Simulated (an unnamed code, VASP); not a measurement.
# BN in two plane-wave programs

Aim: how closely do two programs agree when they are given the same cell, functional and k mesh? The structure shown is the end of the unnamed-code relaxation below.

Program: the unnamed code. Level of theory: plane waves, with VASP 6.6.1 beside it; single point at LDA. Results are calculated unless marked as measured.

### 1. The starting structure

The cell holds 2 atoms: 1 N and 1 B. Cell: a = 2.488 Å, b = 2.488 Å, c = 23.800 Å, α = 90.0°, β = 90.0°, γ = 120.0°. As first built, before any earlier steps moved the atoms: one layer cut from the layered crystal. Vacuum lies along c. The height across the vacuum is the one that the program set for its solve, not the one typed.

### 2. The unnamed code: relaxation, LDA

The unnamed code runs on its default PAW (the set named soft_2) files.

This run makes the geometry at which the two programs are then compared.

The input, input.yaml:

```yaml
crystal:
  lattice:
    - [2.49824, 0.0, 0.0]
    - [-1.24912, 2.1635393, 0.0]
    - [0.0, 0.0, 16.0]
  atoms:
    - { symbol: "N", position: [0.0, 0.0, 0.5] }
    - { symbol: B, position: [0.66666667, 0.33333333, 0.5] }
  periodic: [true, true, false]
kpoints:
  mp_grid: { grid: [10, 10, 1] }
scf:
  occupations: { method: fermi_dirac, width: 0.05 }
hamiltonian:
  xc: lda
output:
  forces: true
  stress: true
relax:
  f_tol: 0.02
  max_steps: 50
  cell: {}
```

Started as:

```console
$ dft run input.yaml --threads 1 --pin off --max-ram 5120MiB --backend cpu --events-out ev --progress --plain --runs-dir out
```

Numbers of over 12 decimals in the logs are rounded to 6 here.

Output:

```text
Warning: crystal.periodic: the lattice vector that does not repeat stood 0.000° off the slab's normal, 16.000 Å along it as the deck builds it. The run solves the slab on a vector along the normal, 23.800 Å long, with every atom where it was (on the deck's vector they left 16.00 Å outside them, and the widest stretch free of ions among them is 0.00 Å). A fractional position that the run reports is one of the run's ce [...]
crystal.periodic: the lattice vector that does not repeat stood 0.000° off the slab's normal, 16.000 Å along it as the deck builds it. The run solves the slab on a vector along the normal, 23.800 Å long, with every atom where it was (on the deck's vector they left 16.00 Å outside them, and the widest stretch free of ions among them is 0.00 Å). A fractional position that the run reports is one of the run's cell, which [...]
Engine: dft, x86_64-unknown-linux-gnu
Pseudopotentials: kind: paw
Pseudopotential: N, paw, valence charge 5, recommended cutoff 420 eV (normal), N.paw
Pseudopotential: B, paw, valence charge 3, recommended cutoff 420 eV (normal), B.paw
Functional definition: SPW92
  exchange = slater_x
  correlation = pw_c
Crystal: 2 atoms, lattice volume = 128.640 Å³
Basis set: ecut = 420 eV, 2485 PW (Γ)
Bands: 8, of which v1, the nominal top of the filled ones, is band 4 counted from 1 (3 counted from 0)
Symmetry: 12 space group operations
Space group: P-6m2 (ITA 187), of the structure as read, at distance tolerance 5.0e-5 Å
k-points: 14 of 100 (time reversal used)
Non-local potential: N, projectors of the file, l = 0: 2, l = 1: 2, l = 2: 1
Non-local potential: B, projectors of the file, l = 0: 2, l = 1: 2, l = 2: 1
PAW form: soft (Blöchl's): semilocal exchange-correlation on the pseudo side does not see the compensation charge
PAW frozen core: N, regenerated for the run's functional, and the local potential with it (the file was generated under x = pbe(κ = 0.804, μ = 0.219515), c = pbe(β = 0.066725))
PAW frozen core: B, regenerated for the run's functional, and the local potential with it (the file was generated under x = pbe(κ = 0.804, μ = 0.219515), c = pbe(β = 0.066725))
PAW one-centre angular grid: N, 110 points (default); XC on 64 Gauss nodes
PAW one-centre angular grid: B, 110 points (default); XC on 64 Gauss nodes
Initial density: superposition of atomic densities (neutral atoms: chi_scale 0, normalization atom), corrected by the library's trained network
Initial wavefunctions: pseudopotential atomic-orbital guess
Functional: x = slater, c = lda
SCF iter   1: F=—  HF=-526.292892 eV  |F-HF|=—  |Δ(HF+E_count)|=         —  Δρ=3.67e-3  dr2=1.23e-2  ethr=1.77e-3  ⟨swp⟩=8.0  Hψ=1093  notcnv=0
preconditioner: auto → none  [insulator: Δε(μ)=4.694 eV  Ē_g=15.783 eV  σ=0.050 eV  W_gap=1.00  n_scr=12 (ndim 8)  ℏωp=9.3 eV  f_vac=0.817  D(μ)=0.00/eV (n_scr^D=0)  ε∞_Penn≈1.3]
SCF iter   2: F=—  HF=-526.290848 eV  |F-HF|=—  |Δ(HF+E_count)|=   2.04e-3  Δρ=1.63e-3  dr2=1.62e-3  ethr=1.54e-4  ⟨swp⟩=3.5  Hψ=368  notcnv=0
SCF iter   3: F=—  HF=-526.290645 eV  |F-HF|=—  |Δ(HF+E_count)|=   2.03e-4  Δρ=6.93e-4  dr2=2.45e-4  ethr=2.02e-5  ⟨swp⟩=2.6  Hψ=186  notcnv=0
SCF iter   4: F=—  HF=-526.290792 eV  |F-HF|=—  |Δ(HF+E_count)|=   1.47e-4  Δρ=1.40e-4  dr2=1.05e-5  ethr=3.06e-6  ⟨swp⟩=2.8  Hψ=204  notcnv=0
SCF iter   5: F=—  HF=-526.290819 eV  |F-HF|=—  |Δ(HF+E_count)|=   2.66e-5  Δρ=1.33e-5  dr2=1.39e-7  ethr=1.31e-7  ⟨swp⟩=2.6  Hψ=199  notcnv=0
SCF iter   6: F=-526.290821 eV  HF=-526.290821 eV  |F-HF|=2.38e-8  |Δ(HF+E_count)|=   1.89e-6  Δρ=2.38e-6  dr2=4.54e-9  ethr=1.25e-9  ⟨swp⟩=6.1  Hψ=430  notcnv=0
SCF 1 converged in 6 iterations: F = -526.290821 eV  dr2 = 4.54e-9
  greatest PAW one-centre occupation: 0.791 electrons in one spin orbital (limit 2), on the N atom at site 0 (counted from 0), in its partial waves of l = 0
relax step   1: F+E_penalty+E_count = -526.29082090 eV  Δ(F+E_penalty+E_count) = +0.000e0 eV  max|allowed force component| = 1.665e-16 eV/Å  Δτ_max = 0.0000 Å  P = -1.563 N/m  Ω = 128.640 Å³  fix = [c, alpha, beta]  reactions: c -0.000 N/m  (6 SCF iters, dr2 threshold 1.00e-7 eV, accepted)
[...]
relax step   2: F+E_penalty+E_count = -526.29306462 eV  Δ(F+E_penalty+E_count) = -2.244e-3 eV  max|allowed force component| = 8.974e-16 eV/Å  Δτ_max = 0.0000 Å  P = -0.654 N/m  Ω = 128.006 Å³  energy of the carried Pulay correction = +3.970e-4 eV  fix = [c, alpha, beta]  reactions: c -0.000 N/m  (5 SCF iters, dr2 threshold 2.00e-7 eV, accepted)
[...]
relax step   3: F+E_penalty+E_count = -526.29373276 eV  Δ(F+E_penalty+E_count) = -6.681e-4 eV  max|allowed force component| = 5.551e-16 eV/Å  Δτ_max = 0.0000 Å  P = +0.011 N/m  Ω = 127.552 Å³  energy of the carried Pulay correction = +6.821e-4 eV  fix = [c, alpha, beta]  reactions: c +0.000 N/m  (5 SCF iters, dr2 threshold 2.00e-7 eV, accepted)
[...]
relax step   4: F+E_penalty+E_count = -526.29303851 eV  Δ(F+E_penalty+E_count) = +6.942e-4 eV  max|allowed force component| = 5.528e-16 eV/Å  Δτ_max = 0.0000 Å  P = -0.012 N/m  Ω = 127.552 Å³  fix = [c, alpha, beta]  reactions: c -0.000 N/m  stress off target by 1.25e-2 N/m on what of the cell is left free  SCF on the basis re-selected at this cell (its energy is not comparable with the rows above)  (5 SCF iters)
basis re-selected at this cell: Δ(F+E_penalty+E_count) = +6.942e-4 eV, ΔP = -0.023 N/m vs the last step (what re-selecting the basis moved, of the pressure what is left beyond the Pulay correction that the steps carried, after the strain that the cell walked since its last selection, with what the two solves' SCF thresholds leave and, on support functions, any second-order correction that the steps lacked; it is no m [...]
SCF converged after 5 iterations
Free energy (F): -526.293039 eV
Harris-Foulkes:  -526.293039 eV  (|F-HF|=1.24e-11)
Internal energy: -526.293039 eV  (E = F + TS)
E sigma→0 (E₀):  -526.293039 eV
Fermi energy:    -3.834106 eV
--- Per-component energies (eV) ---
  E_band       = -105.735501
  E_kinetic    = 183.742801
  E_local      = -6094.662270  (includes V_loc(G=0)·N_el)
  E_nonlocal   = 60.062541
  E_hartree    = 2941.611727
  E_xc         = -91.101968
  E_vxc        = -113.601454  (∫ρ·V_xc dr)
  E_paw        = -191.868517  (= ΣΔE_a)
  E_vpaw       = -24.500732  (= ΣTr[D̂ρ^β])
  E_aug_tail   = 0.000093  (compensation charges beyond the density's cutoff)
  E_ewald      = 2665.796674
  E_core_change = 0.125878  (= ΣΔE_core)
  E_smearing   = -0.000000  (= −TS)
  E_closure    = 0.000000  (closes the sum)
  Σ components = -526.293039   (vs F -526.293039, Δ=0.00e0)
--- Forces (eV/Å), atoms counted from 1 ---
  atom   1  N      0.00000000     0.00000000    -0.00000000
  atom   2  B     -0.00000000    -0.00000000    -0.00000000
  max |Σ_I F_I| component: 9.67e-16 eV/Å
--- 2D stress c σ (N/m, compression-positive) ---
       -0.012484       0.000000       0.000000
       -0.000000      -0.012484      -0.000000
        0.000000      -0.000000      -0.000000
  P = ½ c Tr σ = -0.0125 N/m
--- Relaxed structure (3 steps of the walk, 3 accepted, 1 SCFs on fresh bases) ---
  F+E_penalty+E_count = -526.29303851 eV   max|allowed force component| = 5.528e-16 eV/Å   (the final SCF, on the basis selected at the relaxed cell)
  cell:  # Å, volume = 127.5518 Å³
    - [2.487651, 0.0, 0]
    - [-1.243826, 2.154369, 0]
    - [0, 0, 23.8]
  atoms:
    - { symbol: N, position: [-3.7007434223103596e-17, 3.7007434223103615e-17, 0.336134] }
    - { symbol: B, position: [0.666667, 0.333333, 0.336134] }
```

The job ended after 1.8 s (1 thread of AMD EPYC 9R45 (Zen 5), shared host; peak memory 0.38 GiB).

The column dr2 measures how far the density is from self-consistency, as an energy; F and HF (Harris–Foulkes) agree once it is small.

### 3. VASP: single point, LDA

The same cell, functional (in two slightly different forms), mesh and smearing now go to VASP, with its own data sets and cutoff.

Lines of VASP's logs that name or quote its potential files are left out.

The input, INCAR:

```
SYSTEM = BN
PREC = Accurate
ENCUT = 520
EDIFF = 1E-06
NELM = 120
ISMEAR = -1
SIGMA = 0.05
LREAL = .FALSE.
ALGO = Normal
GGA = CA
NBANDS = 10
LORBIT = 11
LWAVE = .FALSE.
LCHARG = .FALSE.
ISIF = 2
LDIPOL = .TRUE.
IDIPOL = 3
DIPOL = 0.5 0.5 0.336
LVHAR = .TRUE.
LASPH = .TRUE.
GGA_COMPAT = .FALSE.
EFERMI = MIDGAP
NELMDL = -8
```

The input, POSCAR:

```
BN
1.0
    2.4876513834      0.0000000000      0.0000000000
   -1.2438256917      2.1543692938      0.0000000000
    0.0000000000      0.0000000000     23.8000000000
N B
1 1
Direct
    0.0000000000      0.0000000000      0.3361344538
    0.6666666667      0.3333333333      0.3361344538
```

The input, KPOINTS:

```
Automatic mesh
0
Gamma
10 10 1
0 0 0
```

PAW data sets: N and B (LDA family, release 64).

Started as:

```console
$ mpirun -np 1 vasp_std
```

Output:

```text
[banner, memory and clock lines left out]
running    1 mpi-ranks, on    1 nodes
 distrk:  each k-point on    1 cores,    1 groups
 distr:  one band on    1 cores,    1 groups

 POSCAR found type information on POSCAR N B
 POSCAR found :  2 types and       2 ions
 LDA part: xc-table for (Slater(with rela. corr.)+CA(PZ))
 , standard interpolation
 POSCAR, INCAR and KPOINTS ok, starting setup
 FFT: planning ... GRIDC
 FFT: planning ... GRID_SOFT
 FFT: planning ... GRID
 WAVECAR not read
 entering main loop
       N       E                     dE             d eps       ncg     rms          rms(c)
DAV:   1     0.508310741607E+02    0.50831E+02   -0.33698E+03   312   0.562E+02
DAV:   2    -0.152660921937E+02   -0.66097E+02   -0.55176E+02   394   0.120E+02
DAV:   3    -0.213818903948E+02   -0.61158E+01   -0.60561E+01   384   0.487E+01
DAV:   4    -0.214587925845E+02   -0.76902E-01   -0.76896E-01   478   0.546E+00
DAV:   5    -0.214588246188E+02   -0.32034E-04   -0.32033E-04   410   0.116E-01
DAV:   6    -0.214588247182E+02   -0.99390E-07   -0.99333E-07   406   0.617E-03
DAV:   7    -0.214588247186E+02   -0.46884E-09   -0.45325E-09   446   0.362E-04
DAV:   8    -0.214588247186E+02    0.32969E-10   -0.25224E-13   420   0.131E-05    0.799E+00
DAV:   9    -0.195950422154E+02    0.18638E+01   -0.68895E+00   330   0.146E+01    0.355E+00
DAV:  10    -0.193536485299E+02    0.24139E+00   -0.23638E-01   450   0.315E+00    0.218E+00
DAV:  11    -0.192419109436E+02    0.11174E+00   -0.26485E-01   434   0.301E+00    0.316E-01
DAV:  12    -0.192398548139E+02    0.20561E-02   -0.67999E-03   412   0.479E-01    0.179E-01
DAV:  13    -0.192355980258E+02    0.42568E-02   -0.17216E-03   420   0.273E-01    0.643E-02
DAV:  14    -0.192347304388E+02    0.86759E-03   -0.38661E-03   412   0.312E-01    0.774E-02
DAV:  15    -0.192339518472E+02    0.77859E-03   -0.63784E-04   344   0.142E-01    0.269E-02
DAV:  16    -0.192353268310E+02   -0.13750E-02   -0.30246E-04   336   0.593E-02    0.125E-02
DAV:  17    -0.192357832970E+02   -0.45647E-03   -0.70543E-05   364   0.354E-02    0.979E-03
DAV:  18    -0.192361488166E+02   -0.36552E-03   -0.48717E-05   340   0.216E-02    0.423E-03
DAV:  19    -0.192361861129E+02   -0.37296E-04   -0.17052E-06   410   0.777E-03    0.265E-03
DAV:  20    -0.192362390053E+02   -0.52892E-04   -0.21575E-06   320   0.593E-03    0.708E-04
DAV:  21    -0.192362440815E+02   -0.50762E-05   -0.26625E-08   386   0.815E-04    0.374E-04
DAV:  22    -0.192362469952E+02   -0.29137E-05   -0.63729E-08   304   0.116E-03    0.117E-04
DAV:  23    -0.192362474217E+02   -0.42643E-06   -0.50414E-09   334   0.294E-04
   1 F= -.19236247E+02 E0= -.19236247E+02  d E =-.146684E-21
```

From OUTCAR (step 3):

```text
ion  position               nearest neighbor table
   1  0.000  0.000  0.336-   2 1.44   2 1.44   2 1.44
   2  0.667  0.333  0.336-   1 1.44   1 1.44   1 1.44

  LATTYP: Found a hexagonal cell.
 ALAT       =     2.4876513834
 C/A-ratio  =     9.5672569552

 Subroutine GETGRP returns: Found 12 space group operations
 (whereof  6 operations were pure point group operations)

The static configuration has the point symmetry C_3v.
 The point group associated with its full space group is D_3h.

 Found     14 irreducible k-points:

   k-points           NKPTS =     14   k-points in BZ     NKDIM =     14   number of bands    NBANDS=     10

   dimension x,y,z NGX =    20 NGY =   20 NGZ =  180
   dimension x,y,z NGXF=    40 NGYF=   40 NGZF=  360

   ENCUT  =  520.0 eV  38.22 Ry    6.18 a.u.   4.63  4.63 44.25*2*pi/ulx,y,z

   NELECT =       8.0000    total number of electrons

 k-points in reciprocal lattice and weights: Automatic mesh
   0.00000000  0.00000000  0.00000000       0.010
   0.10000000  0.00000000  0.00000000       0.060
   0.20000000  0.00000000  0.00000000       0.060
   0.30000000 -0.00000000  0.00000000       0.060
   0.40000000  0.00000000  0.00000000       0.060
   0.50000000 -0.00000000  0.00000000       0.030
   0.10000000  0.10000000  0.00000000       0.060
   0.20000000  0.10000000  0.00000000       0.120
   0.30000000  0.10000000  0.00000000       0.120
[...]
0.40000000  0.20000000  0.00000000       0.060
   0.30000000  0.30000000  0.00000000       0.060

 dipolmoment           0.000000      0.000000      0.000001 electrons x Angstroem

 average (electrostatic) potential at core
       1 -71.8402       2 -41.2249

 E-fermi :  -2.6678

 k-point     1 :       0.0000    0.0000    0.0000
  band No.  band energies     occupation
      1     -22.4911      2.00000
      2     -10.3331      2.00000
      3      -6.2504      2.00000
      4      -6.2504      2.00000
      5      -0.1263      0.00000
      6       0.9390      0.00000
      7       1.2382      0.00000
      8       1.8027      0.00000
      9       2.0977      0.00000
    ...

 k-point     2 :       0.1000    0.0000    0.0000
  band No.  band energies     occupation
      1     -22.2963      2.00000
      2     -10.0693      2.00000
      3      -7.0317      2.00000
      4      -6.6227      2.00000
      5       0.2051      0.00000
      6       1.2459      0.00000
      7       1.5625      0.00000
      8       2.1167      0.00000
      9       2.4229      0.00000
    ...

 k-point     3 :       0.2000    0.0000    0.0000
  band No.  band energies     occupation
      1     -21.7273      2.00000
      2      -9.2952      2.00000
      3      -8.9015      2.00000
      4      -7.4588      2.00000
      5       1.1530      0.00000
      6       2.1284      0.00000
      7       2.5336      0.00000
      8       3.0357      0.00000
      9       3.3857      0.00000
    ...

  Total        0.0791581      0.0791581     -0.0191849      0.0000000      0.0000000     -0.0000000
  in kB        0.9943047      0.9943047     -0.2409808      0.0000000      0.0000000     -0.0000000
  external PRESSURE =       0.5825429 kB  Pullay stress =       0.0000000 kB

  energy-cutoff  :      520.00
  volume of cell :      127.55
      direct lattice vectors                 reciprocal lattice vectors
     2.487651383  0.000000000  0.000000000     0.401985586  0.232086486  0.000000000
    -1.243825692  2.154369294  0.000000000     0.000000000  0.464172973  0.000000000
     0.000000000  0.000000000 23.800000000     0.000000000  0.000000000  0.042016807

 POSITION                                       TOTAL-FORCE (eV/Angst)
 -----------------------------------------------------------------------------------
      0.00000      0.00000      8.00000         0.000000     -0.000000      0.000000
      1.24383      0.71812      8.00000        -0.000000      0.000000     -0.000000
 -----------------------------------------------------------------------------------
    total drift:                                0.000001     -0.000000      0.000013

  FREE ENERGIE OF THE ION-ELECTRON SYSTEM (eV)
  ---------------------------------------------------
  free  energy   TOTEN  =       -19.2362474217 eV

  energy  without entropy=      -19.2362474217  energy(sigma->0) =      -19.23624742

 vacuum level on the upper side and lower side of the slab         1.169         1.169

 total charge
# of ion       s       p       d       tot
------------------------------------------
    1        1.216   2.784   0.000   4.000
    2        0.749   1.467   0.000   2.216
--------------------------------------------------
tot          1.965   4.251   0.000   6.216

[... 3 further parts left out ...]
```

The gap is read on the k-mesh alone, so it is an upper bound where the band edges lie off the mesh.

### 4. Side by side

Known differences besides the PAW data sets themselves: the two LDA forms differ slightly; the unnamed code cuts the interaction across the vacuum, VASP repeats the sheet with a dipole correction; the cutoff is 420 eV in the unnamed code and 520 eV in VASP; the unnamed code makes its cores anew for this functional, VASP keeps those of its LDA data sets. Total energies have different zeros and are not compared.

Compared:

```tsv
quantity	unnamed code	VASP	difference
gap on the k mesh (eV)	4.901	4.888	+0.013
```

### 5. Outcome

```
difference in gap on the k mesh (single point, LDA) : 0.013 eV
```

The difference in gap on the k mesh is 0.013 eV (single point, LDA), within the 0.08 eV picked in this series as the mark of a large difference. How closely two codes agree says nothing of how well the functional describes the real material.

[Lines on the potential files, build, host, timing and source positions are cut from VASP's logs without a mark.]

[Logs are printed without paths, hosts, clocks, repeated set-up lines and the standing remarks that a program may print on its own settings, such as how far it seeks lower states.]

[Hosts, paths, dates, database ids (printed as entryN), source tags and the programs' standing remarks are cut or masked in the printed files.]
